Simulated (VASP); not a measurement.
# BaMn2P2: what a Hubbard U does to the moments, part 2 of 2

Aim: follow the moments of BaMn2P2 as U grows. The starting structure is a measured crystal structure from the Crystallography Open Database. The reference starts from antiferromagnetic moments, in one pattern that fits into this cell.

VASP 6.6.1.

Results so far: PBEsol 3.37 μB on Mn; PBEsol+U (Mn d 2 eV) 3.91 μB on Mn.

### Step 4. Run with PBEsol+U (Mn d 4 eV) (continued)

Level of this step: PBEsol, DFT+U (Mn d 4 eV), spin-polarised from an antiferromagnetic start; plane waves and PAW (Ba_sv, Mn_pv, P) (VASP).

From OUTCAR (step 4):

```text
  Total        1.9178301      1.9178301      0.8658842      0.0000000      0.0000000      0.0000000
  in kB       28.8706647     28.8706647     13.0348621      0.0000000      0.0000000      0.0000000
  external PRESSURE =      23.5920638 kB  Pullay stress =       0.0000000 kB

 POSITION                                       TOTAL-FORCE (eV/Angst)
 -----------------------------------------------------------------------------------
      0.00000      0.00000      0.00000        -0.000000      0.000000      0.000000
      0.00000      2.01850     -3.26525        -0.000000      0.000000      0.000000
     -2.01850      0.00000     -3.26525         0.000000     -0.000000      0.000000
      0.00000      0.00000     -4.66278        -0.000000      0.000000     -0.551370
     -2.01850      2.01850     -1.86772        -0.000000      0.000000      0.551370
 -----------------------------------------------------------------------------------
    total drift:                               -0.000000      0.000000     -0.000000

  FREE ENERGIE OF THE ION-ELECTRON SYSTEM (eV)
  ---------------------------------------------------
  free  energy   TOTEN  =       -32.2914533799 eV

  energy  without entropy=      -32.2914533799  energy(sigma->0) =      -32.29145338

 magnetization (x)
# of ion       s       p       d       tot
------------------------------------------
    1        0.000   0.000   0.000   0.000
    2        0.047   0.065   4.093   4.206
    3       -0.047  -0.065  -4.093  -4.206
    4        0.000   0.000   0.000   0.000
    5        0.000   0.000   0.000   0.000
--------------------------------------------------
tot          0.000   0.000   0.000   0.000

[... 2 parts as in an earlier step ...]

[... 1 further part left out ...]
[key lines of the parts left out:]
E-fermi :   5.4031
```

PBEsol+U (Mn d 4 eV): the moments inside the Mn spheres have a mean size of 4.21 μB, and the cell carries 0.00 μB, with a gap of 0.47 eV on the mesh.

### Step 5. Run with PBEsol+U (Mn d 6 eV)

Against step 2 the input has LDAU = .TRUE., LDAUTYPE = 2, LDAUL = -1 2 -1, LDAUU = 0 6 0, LDAUJ = 0 0 0 and LDAUPRINT = 1.

INCAR

```
SYSTEM = BaMn2P2
PREC = Accurate
ENCUT = 400
EDIFF = 1E-07
NELM = 200
ISMEAR = 0
SIGMA = 0.03
LREAL = .FALSE.
ALGO = Normal
GGA = PS
NBANDS = 31
ISPIN = 2
MAGMOM = 0 4.8 -4.8 0 0
LDAU = .TRUE.
LDAUTYPE = 2
LDAUL = -1 2 -1
LDAUU = 0 6 0
LDAUJ = 0 0 0
LDAUPRINT = 1
LASPH = .TRUE.
LMAXMIX = 4
LORBIT = 11
LWAVE = .FALSE.
LCHARG = .FALSE.
KPAR = 8
```

POSCAR

```
BaMn2P2
1.0
   -4.0370000000      0.0000000000      0.0000000000
    0.0000000000      4.0370000000      0.0000000000
    2.0185000000     -2.0185000000     -6.5305000000
Ba Mn P
1 2 2
Direct
    0.0000000000      0.0000000000      0.0000000000
    0.2500000000      0.7500000000      0.5000000000
    0.7500000000      0.2500000000      0.5000000000
    0.3570000000      0.3570000000      0.7140000000
    0.6430000000      0.6430000000      0.2860000000
```

KPOINTS

```
Automatic mesh
0
Gamma
6 6 6
0 0 0
```

PAW data sets: Ba_sv, Mn_pv and P (PBE family, release 64).

Started as:

```sh
mpirun -np 8 vasp_std
```

Log:

```text
[... set-up lines as in an earlier step ...]
 entering main loop
       N       E                     dE             d eps       ncg     rms          rms(c)
DAV:   1     0.400700898953E+03    0.40070E+03   -0.21227E+04  4072   0.125E+03
DAV:   2    -0.865243091718E+00   -0.40157E+03   -0.38571E+03  4005   0.368E+02
DAV:   3    -0.303539397121E+02   -0.29489E+02   -0.28770E+02  5025   0.103E+02
DAV:   4    -0.311885650349E+02   -0.83463E+00   -0.83068E+00  4986   0.161E+01
[...]
DAV:  17    -0.308311768271E+02    0.40312E-06   -0.20810E-07  3506   0.286E-03    0.405E-03
DAV:  18    -0.308311767152E+02    0.11189E-06   -0.39697E-07  4271   0.315E-03    0.102E-03
DAV:  19    -0.308311766729E+02    0.42287E-07   -0.31552E-08  2490   0.131E-03
   1 F= -.30831177E+02 E0= -.30831177E+02  d E =-.799529E-26  mag=     0.0000
```

Wall time 28 s (8 MPI ranks of Intel Xeon Platinum 8559C (Emerald Rapids), shared host); peak memory 2.5 GiB; 3.5 min of CPU time.

From OUTCAR (step 5):

```text
  Total        4.1357523      4.1357523      2.6135523      0.0000000      0.0000000      0.0000000
  in kB       62.2588614     62.2588614     39.3439396      0.0000000      0.0000000      0.0000000
  external PRESSURE =      54.6205541 kB  Pullay stress =       0.0000000 kB

 POSITION                                       TOTAL-FORCE (eV/Angst)
 -----------------------------------------------------------------------------------
      0.00000      0.00000      0.00000        -0.000000     -0.000000     -0.000000
      0.00000      2.01850     -3.26525        -0.000000     -0.000000     -0.000000
     -2.01850      0.00000     -3.26525         0.000000      0.000000     -0.000000
      0.00000      0.00000     -4.66278        -0.000000      0.000000     -1.059694
     -2.01850      2.01850     -1.86772         0.000000     -0.000000      1.059694
 -----------------------------------------------------------------------------------
    total drift:                               -0.000000      0.000000     -0.000000

  FREE ENERGIE OF THE ION-ELECTRON SYSTEM (eV)
  ---------------------------------------------------
  free  energy   TOTEN  =       -30.8311766729 eV

  energy  without entropy=      -30.8311766729  energy(sigma->0) =      -30.83117667

 magnetization (x)
# of ion       s       p       d       tot
------------------------------------------
    1        0.000   0.000   0.000   0.000
    2        0.048   0.067   4.284   4.400
    3       -0.048  -0.067  -4.284  -4.400
    4        0.000   0.000   0.000   0.000
    5        0.000   0.000   0.000   0.000
--------------------------------------------------
tot         -0.000   0.000  -0.000  -0.000

[... 2 parts as in an earlier step ...]

[... 1 further part left out ...]
[key lines of the parts left out:]
E-fermi :   5.4429
```

PBEsol+U (Mn d 6 eV): the moments inside the Mn spheres have a mean size of 4.40 μB, and the cell carries 0.00 μB, with a gap of 0.55 eV on the mesh.

### Step 6. The runs compared

| run | mean size of the moment on Mn (μB) | cell (μB) | gap on the mesh (eV) | core minutes |
| --- | --- | --- | --- | --- |
| PBEsol | 3.37 | 0.0 | 0.06 | 2.43 |
| PBEsol+U (Mn d 2 eV) | 3.91 | 0.0 | 0.31 | 3.73 |
| PBEsol+U (Mn d 4 eV) | 4.21 | 0.0 | 0.47 | 2.8 |
| PBEsol+U (Mn d 6 eV) | 4.4 | 0.0 | 0.55 | 3.73 |

Core minutes are wall time times ranks of the run shown, on a shared host.

### Step 7. Summary of results

| Item | Value |
| --- | --- |
| mean size of the moment on Mn, PBEsol | 3.37 μB |
| mean size of the moment on Mn, PBEsol+U (Mn d 2 eV) | 3.91 μB |
| mean size of the moment on Mn, PBEsol+U (Mn d 4 eV) | 4.21 μB |
| mean size of the moment on Mn, PBEsol+U (Mn d 6 eV) | 4.40 μB |

**Reading.** In order of rising U the Mn moment is 3.37, 3.91, 4.21, 4.40 μB and the gap on the mesh 0.057 eV, 0.309 eV, 0.473 eV, 0.550 eV. DFT+U can end in one of several states, and no search among them was made. Orbital moments aren't included. Experiment finds antiferromagnetic order in this phase at low temperature (arxiv:2402.06432), which need not be an order tried here. Moments are counted inside the PAW spheres, so the part between the atoms is missing from them. The magnetic order was set by hand and not searched for; longer or canted orders weren't tried. Further runs on this material are not shown.

[Lines on the potential files, build, host, timing and source positions are cut from VASP's logs without a mark.]

[Logs are printed without paths, hosts, clocks, repeated set-up lines and the standing remarks that a program may print on its own settings, such as how far it seeks lower states.]

[Hosts, paths, dates, database ids (printed as entryN), source tags and the programs' standing remarks are cut or masked in the printed files.]
